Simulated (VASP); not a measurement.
# SnAs (w002) (Fm-3m) in VASP: further runs

Runs on SnAs (w002). Level: PBEsol. Tasks: single point, relaxation of cell and atoms.

Everything below comes from runs of VASP 6.6.1. Logs are shortened: lines on timing, memory, paths and dates and some standing lists are left out, and cuts for length are marked.

**1. The cell of the first run**

It takes space group Fm-3m (No. 225, cubic). The conventional cell has a = 5.713 Å, b = 5.713 Å, c = 5.713 Å, α = 90.00°, β = 90.00°, γ = 90.00°. Within 3.8 Å of Sn (site symmetry m-3m) lie 6 As at 2.86 Å. Within 3.8 Å of As (site symmetry m-3m) lie 6 Sn at 2.86 Å.

**2. Single point, PBEsol**

INCAR reads:

```
ALGO = Normal
EDIFF = 1E-6
ENCUT = 520
GGA = PS
ISIF = 2
ISMEAR = 0
LASPH = T
LCHARG = F
LREAL = F
LWAVE = F
NBANDS = 16
NELM = 100
PREC = Accurate
SIGMA = 0.03
```

KPOINTS reads:

```
k-points
0
Gamma
  18 18 18
```

POSCAR reads:

```
SnAs
1.0
    0.0000000000      2.8566582531      2.8566582531
    2.8566582531      0.0000000000      2.8566582531
    2.8566582531      2.8566582531      0.0000000000
Sn As
1 1
Direct
    0.0000000000      0.0000000000      0.0000000000
    0.5000000000      0.5000000000      0.5000000000
```

Potentials or basis: VASP PAW PBE potentials, release 64 (Sn_d, As).

The run is started by

```console
$ cat potpaw_PBE.64/Sn_d/POTCAR potpaw_PBE.64/As/POTCAR > POTCAR
$ mpirun -np 1 vasp_std > vasp.out
```

OUTCAR:

```text
EDIFF = 1E-6
   ENCUT = 520
   GGA = PS
   ISIF = 2
   ISMEAR = 0
   LASPH = T
   LREAL = F
   NELM = 100
   PREC = Accurate

 ion  position               nearest neighbor table
   1  0.000  0.000  0.000-   2 2.86   2 2.86   2 2.86   2 2.86   2 2.86   2 2.86
   2  0.500  0.500  0.500-   1 2.86   1 2.86   1 2.86   1 2.86   1 2.86   1 2.86

  LATTYP: Found a face centered cubic cell.
 ALAT       =     5.7133165062

  Lattice vectors:

 A1 = (   0.0000000000,   2.8566582531,   2.8566582531)
 A2 = (   2.8566582531,   0.0000000000,   2.8566582531)
 A3 = (   2.8566582531,   2.8566582531,   0.0000000000)

Analysis of symmetry for initial positions (statically):
=====================================================================
 Subroutine PRICEL returns:
 Original cell was already a primitive cell.

 Routine SETGRP: Setting up the symmetry group for a
 face centered cubic supercell.

 Subroutine GETGRP returns: Found 48 space group operations
 (whereof 48 operations were pure point group operations)
 out of a pool of 48 trial point group operations.

The static configuration has the point symmetry O_h .

Analysis of symmetry for dynamics (positions and initial velocities):
=====================================================================
 Subroutine PRICEL returns:
 Original cell was already a primitive cell.

 Routine SETGRP: Setting up the symmetry group for a
 face centered cubic supercell.

 Subroutine GETGRP returns: Found 48 space group operations
 (whereof 48 operations were pure point group operations)
 out of a pool of 48 trial point group operations.

The dynamic configuration has the point symmetry O_h .

 Subroutine INISYM returns: Found 48 space group operations
 (whereof 48 operations are pure point group operations),
 and found     1 'primitive' translations

----------------------------------------------------------------------------------------

                                     Primitive cell

  volume of cell :      46.6235

  direct lattice vectors                    reciprocal lattice vectors
     0.000000000  2.856658253  2.856658253    -0.175029687  0.175029687  0.175029687
     2.856658253  0.000000000  2.856658253     0.175029687 -0.175029687  0.175029687
     2.856658253  2.856658253  0.000000000     0.175029687  0.175029687 -0.175029687

  length of vectors
     4.039924845  4.039924845  4.039924845     0.303160311  0.303160311  0.303160311

  position of ions in fractional coordinates (direct lattice)
     0.000000000  0.000000000  0.000000000
[... 73 lines left out ...]
   LNONCOLLINEAR =      F non collinear calculations
   LSORBIT =      F    spin-orbit coupling
   LASPH  =      T    aspherical Exc in radial PAW
   ENCUT  =  520.0 eV  38.22 Ry    6.18 a.u.   7.51  7.51  7.51*2*pi/ulx,y,z
   NELM   =    100;   NELMIN=  2; NELMDL= -5     # of ELM steps
   EDIFF  = 0.1E-05   stopping-criterion for ELM
   LREAL  =      F    real-space projection
   EDIFFG = 0.1E-04   stopping-criterion for IOM
   NSW    =      0    number of steps for IOM
   IBRION =     -1    ionic relax: 0-MD 1-quasi-New 2-CG
   NFREE  =      0    steps in history (QN), initial steepest desc. (CG)
   ISIF   =      2    stress and relaxation
   ISYM   =      2    0-nonsym 1-usesym 2-fastsym
   POTIM  = 0.5000    time-step for ionic-motion
   TEBEG  =    0.0;   TEEND  =   0.0 temperature during run
   PSTRESS=    0.0 pullay stress
   NELECT =      19.0000    total number of electrons
   NUPDOWN=      -1.0000    fix difference up-down
   EMIN   =  10.00;   EMAX   =-10.00  energy-range for DOS
   EFERMI =   0.00;   METHOD = LEGACY
   ISMEAR =     0;   SIGMA  =   0.03  broadening in eV -4-tet -1-fermi 0-gaus
   EFERMI_NEDOS =   21; number of points for ismear=-14 and -15
   IALGO  =     38    algorithm
   IMIX   =      4    mixing-type and parameters
     AMIX     =   0.40;   BMIX     =  1.00
     AMIX_MAG =   1.60;   BMIX_MAG =  1.00
  volume/ion in A,a.u.               =      23.31       157.32
  Fermi-wavevector in a.u.,A,eV,Ry     =   1.213736  2.293629 20.043508  1.473156
  Thomas-Fermi vector in A             =   2.349179
   LORBIT       =      0    0 simple, 1 ext, 2 COOP (PROOUT), +10 PAW based schemes
   GGA     = PS    functional components
   LHFCALC =     F    Hartree Fock is set to
   AEXX    =    0.0000 exact exchange contribution
   IVDW    =     0    specifies the selected vdW correction
   LEPSILON=     F    determine dielectric tensor
   LRPA    =     F    only Hartree local field effects (RPA)
 non-spin polarized calculation
 Gauss-broadening in eV      SIGMA  =   0.03
  energy-cutoff  :      520.00
  volume of cell :       46.62
 maximum number of plane-waves:      1279
   NGX = 15   NGY = 15   NGZ = 15

 number of electron      18.9999990 magnetization

 Free energy of the ion-electron system (eV)
  ---------------------------------------------------
  ext. energy  EPLUGINS =         0.00000000
  ---------------------------------------------------
  free energy    TOTEN  =        -9.53973538 eV

  energy without entropy =       -9.53920567  energy(sigma->0) =       -9.53947053

 E-fermi :   6.9679     XC(G=0): -10.4882

 val. band max:        6.9677994456   @ k =  -0.3889   0.2222   0.0556
 cond. band min:       6.9686593273   @ k =   0.4444   0.1111   0.0000
 fundamental gap:      0.0008598817
 Fermi energy:         6.9678716710

 k-point     1 :       0.0000    0.0000    0.0000
  band No.  band energies     occupation
      1     -14.4759      2.00000
      2     -14.4759      2.00000
      3     -14.4645      2.00000
      4     -14.4645      2.00000
      5     -14.4645      2.00000
      6      -6.2544      2.00000
[... 433 lines left out ...]
      3     -14.4629      2.00000
      4     -14.4553      2.00000
      5     -14.4524      2.00000
      6      -5.5388      2.00000
[... 8 lines left out ...]
     15      14.0778      0.00000
     16      15.1445      0.00000

 [... further k-points ...]
[... 5 lines left out ...]
  --------------------------------------------------------------------------------------
  -------------------------------------------------------------------------------------
  Total        0.0251854      0.0251854      0.0251854     -0.0000000      0.0000000      0.0000000
  in kB        0.8654738      0.8654738      0.8654738     -0.0000000      0.0000000      0.0000000
  external PRESSURE =       0.8654738 kB  Pullay stress =       0.0000000 kB

 VOLUME and BASIS-vectors are now :
 -----------------------------------------------------------------------------
  energy-cutoff  :      520.00
  volume of cell :       46.62
      direct lattice vectors                 reciprocal lattice vectors
     0.000000000  2.856658253  2.856658253    -0.175029687  0.175029687  0.175029687
     2.856658253  0.000000000  2.856658253     0.175029687 -0.175029687  0.175029687
     2.856658253  2.856658253  0.000000000     0.175029687  0.175029687 -0.175029687

 POSITION                                       TOTAL-FORCE (eV/Angst)
 -----------------------------------------------------------------------------------
      0.00000      0.00000      0.00000         0.000000      0.000000     -0.000000
      2.85666      2.85666      2.85666        -0.000000     -0.000000      0.000000
 -----------------------------------------------------------------------------------
    total drift:                               -0.000000      0.000000      0.000000

  FREE ENERGIE OF THE ION-ELECTRON SYSTEM (eV)
  ---------------------------------------------------
  free  energy   TOTEN  =        -9.5397353844 eV

  energy  without entropy=       -9.5392056672  energy(sigma->0) =       -9.53947053
```

OSZICAR:

```text
N       E                     dE             d eps       ncg     rms          rms(c)
DAV:   1     0.113574208183E+03    0.11357E+03   -0.91228E+03  6336   0.146E+03
DAV:   2    -0.764450738324E+00   -0.11434E+03   -0.11098E+03  6920   0.357E+02
DAV:   3    -0.945047070130E+01   -0.86860E+01   -0.86387E+01  7728   0.825E+01
DAV:   4    -0.964512566920E+01   -0.19465E+00   -0.19462E+00  7480   0.133E+01
DAV:   5    -0.965174885849E+01   -0.66232E-02   -0.66231E-02  8488   0.232E+00    0.275E+00
DAV:   6    -0.954924890590E+01    0.10250E+00   -0.19203E-01  9520   0.456E+00    0.161E+00
DAV:   7    -0.954077256327E+01    0.84763E-02   -0.42084E-02  8440   0.161E+00    0.549E-01
DAV:   8    -0.953973959464E+01    0.10330E-02   -0.35602E-03  7968   0.624E-01    0.614E-02
DAV:   9    -0.953973800762E+01    0.15870E-05   -0.28630E-04  8624   0.189E-01    0.561E-02
DAV:  10    -0.953973761256E+01    0.39505E-06   -0.24067E-05  7608   0.347E-02    0.306E-02
DAV:  11    -0.953973548119E+01    0.21314E-05   -0.90725E-06  9256   0.301E-02    0.287E-03
DAV:  12    -0.953973538438E+01    0.96812E-07   -0.73067E-07  4416   0.735E-03
   1 F= -.95397354E+01 E0= -.95394705E+01  d E =-.529717E-03
```

stdout:

```text
POSCAR found type information on POSCAR SnAs
 POSCAR found :  2 types and       2 ions
 scaLAPACK will be used
 -----------------------------------------------------------------------------
|                                                                             |
|                                                                             |
|     You enforced a specific xc type in the INCAR file but a different       |
|     I HOPE YOU KNOW WHAT YOU ARE DOING!                                     |
|                                                                             |
 -----------------------------------------------------------------------------

 LDA part: xc-table for (Slater+PW92), standard interpolation
 POSCAR, INCAR and KPOINTS ok, starting setup
 FFT: planning ... GRIDC
 FFT: planning ... GRID_SOFT
 FFT: planning ... GRID
 WAVECAR not read
 entering main loop
```

It took 90 s on 1 thread of Intel Xeon Platinum 8559C (Emerald Rapids), shared host; peak memory 0.28 GiB.

What came out:

- Free energy: -9.5397 eV
- Pressure: 0.1 GPa

Levels at points of the mesh, in eV from the Fermi level:
| k point | band 7 | band 8 | band 9 | band 10 | band 11 | band 12 | band 13 | band 14 |
| --- | --- | --- | --- | --- | --- | --- | --- | --- |
| (0.00, 0.00, 0.00) | -2.63 | -1.08 | -1.08 | -1.08 | 5.50 | 5.50 | 5.50 | 6.01 |
| (0.50, 0.00, 0.00) | -8.52 | -0.61 | -0.61 | 0.85 | 1.36 | 1.36 | 2.41 | 9.82 |
| (0.50, 0.50, 0.00) | -5.87 | -5.54 | -3.32 | -3.32 | 2.67 | 7.57 | 7.57 | 9.10 |

Caveat: the PAW data sets were made with another functional, which shifts forces and pressure a little; spin-orbit coupling is left out, which moves the levels of the heavy elements.

**3. Relaxation of cell and atoms, PBEsol**

This run uses another cell than the first one, of 22.92 Å³/atom, 0.983 times its volume.

INCAR reads:

```
  ALGO = Normal
  EDIFF = 1E-6
  EDIFFG = -0.002
  ENCUT = 600
  GGA = PS
  IBRION = 2
  ISIF = 3
  ISMEAR = 0
  LASPH = True
  LCHARG = False
  LREAL = False
  LWAVE = False
  NELM = 100
  NSW = 100
  PREC = Accurate
  SIGMA = 0.03
```

KPOINTS is that of step 2.

POSCAR reads:

```
SnAs
1.0
    0.0000000000      2.8405000000      2.8405000000
    2.8405000000      0.0000000000      2.8405000000
    2.8405000000      2.8405000000      0.0000000000
Sn As
1 1
Direct
    0.0000000000      0.0000000000      0.0000000000
    0.5000000000      0.5000000000      0.5000000000
```

Potentials or basis: VASP PAW PBE potentials, release 64 (Sn_d, As).

The run is started by

```console
$ cat potpaw_PBE.64/Sn_d/POTCAR potpaw_PBE.64/As/POTCAR > POTCAR
$ mpirun -np 1 vasp_std > vasp.out
```

Run time: 5.2 min. Hardware: 1 thread of Intel Xeon Platinum 8559C (Emerald Rapids), shared host; peak memory 0.31 GiB.

The run converged. Its results:

* Free energy: -9.5400 eV
* Relaxed volume: 23.35 Å³/atom
* Relaxed cell: a = 4.042 Å, b = 4.042 Å, c = 4.042 Å, α = 60.00°, β = 60.00°, γ = 60.00°
* Space group after relaxing (to 0.05 Å): Fm-3m (No. 225)
* Energy gained by relaxing: 1.9 meV/atom
* Ionic steps: 18
* Pressure after relaxing: 0.0 GPa

The path:
```tsv
step	energy change (eV)	largest force (eV/Å)	pressure (GPa)	volume (Å³)
1	0.0000	0.0000	1.42	45.84
2	-0.0027	0.0000	-0.73	47.19
3	-0.0038	0.0000	-0.02	46.71
4	-0.0038	0.0000	0.03	46.69
5	-0.0038	0.0000	0.03	46.69
6	-0.0038	0.0000	0.04	46.70
7	-0.0038	0.0000	0.02	46.70
8	-0.0038	0.0000	0.02	46.70
9	-0.0038	0.0000	0.02	46.70
10	-0.0038	0.0000	0.02	46.70
11	-0.0038	0.0000	0.02	46.70
12	-0.0038	0.0000	0.02	46.70
13	-0.0038	0.0000	0.02	46.70
14	-0.0038	0.0000	0.03	46.70
15	-0.0038	0.0000	0.04	46.70
16	-0.0038	0.0000	-0.02	46.71
17	-0.0038	0.0000	-0.02	46.71
18	-0.0038	0.0000	-0.01	46.70
```

Final structure:
```xyz
2
Lattice="0.0000 2.8583 2.8583 2.8583 0.0000 2.8583 2.8583 2.8583 0.0000" Properties=species:S:1:pos:R:3 pbc="T T T"
Sn    0.0000    0.0000    0.0000
As    2.8583    2.8583    2.8583
```

Levels at points of the mesh, in eV from the Fermi level:
```csv
k point,band 8,band 9,band 10,band 11,band 12,band 13
"(0.00, 0.00, 0.00)",-1.08,-1.08,-1.08,5.49,5.49,5.49
"(0.50, 0.00, 0.00)",-0.60,-0.60,0.85,1.36,1.36,2.40
"(0.50, 0.50, 0.00)",-5.54,-3.31,-3.31,2.68,7.56,7.56
```

Caveat: the PAW data sets were made with another functional, which shifts forces and pressure a little; spin-orbit coupling is left out, which moves the levels of the heavy elements. Zero-point motion and thermal expansion aren't in these numbers.

**4. Single point, PBEsol**

This run uses another cell than the first one, of 22.92 Å³/atom, 0.983 times its volume.

INCAR reads:

```
SYSTEM = SnAs
ALGO = Normal
EDIFF = 1E-6
ENCUT = 520
GGA = PS
ISIF = 2
ISMEAR = 0
LASPH = .TRUE.
LCHARG = .FALSE.
LREAL = .FALSE.
LWAVE = .FALSE.
NBANDS = 16
NELM = 100
PREC = Accurate
SIGMA = 0.1
```

KPOINTS reads:

```
k-points
0
G
  6 6 6
  0 0 0
```

POSCAR is that of step 3.

The run is started by

```console
$ cat potpaw_PBE.64/Sn_d/POTCAR potpaw_PBE.64/As/POTCAR > POTCAR
$ mpirun -np 1 vasp_std > vasp.out
```

It took 10 s on 1 thread of Intel Xeon Platinum 8559C (Emerald Rapids), shared host; peak memory 0.16 GiB.

The run converged. Its results:

```
Free energy : -9.4985 eV
Pressure    : 1.1 GPa
```

Levels at points of the mesh, in eV from the Fermi level:
```csv
k point,band 5,band 6,band 7,band 8,band 9,band 10,band 11,band 12,band 13,band 14
"(0.00, 0.00, 0.00)",-21.17,-13.09,-2.24,-0.84,-0.84,-0.84,5.85,5.85,5.85,6.28
"(0.50, 0.00, 0.00)",-21.14,-10.93,-8.35,-0.36,-0.36,1.14,1.63,1.63,2.76,10.18
"(0.50, 0.50, 0.00)",-21.13,-10.34,-5.72,-5.26,-3.12,-3.12,2.90,7.97,7.97,9.52
```

Caveat: the PAW data sets were made with another functional, which shifts forces and pressure a little; spin-orbit coupling is left out, which moves the levels of the heavy elements.

**5. Summary**

| task | cell | k mesh | cutoff (eV) | smearing | gap on the mesh (eV) | pressure (GPa) |
| --- | --- | --- | --- | --- | --- | --- |
| single point | a = 4.040 Å, angles 60.0°, 2 atoms | 18 × 18 × 18 | 520 | gaussian 0.03 eV | none | 0.1 |
| relaxation of cell and atoms | relaxed from a = 4.017 Å, angles 60.0°, 2 atoms | 18 × 18 × 18 | 600 | gaussian 0.03 eV | none | 0.0 |
| single point | a = 4.017 Å, angles 60.0°, 2 atoms | 6 × 6 × 6 | 520 | gaussian 0.1 eV | none | 1.1 |

Alike in all rows: level PBEsol; potentials or basis VASP PAW PBE potentials, release 64 (Sn_d, As); no spin polarisation.

Caveats: the PAW data sets were made with another functional, which shifts forces and pressure a little; spin-orbit coupling is left out, which moves the levels of the heavy elements.

Absolute energies hang on the potentials; compare differences alone.
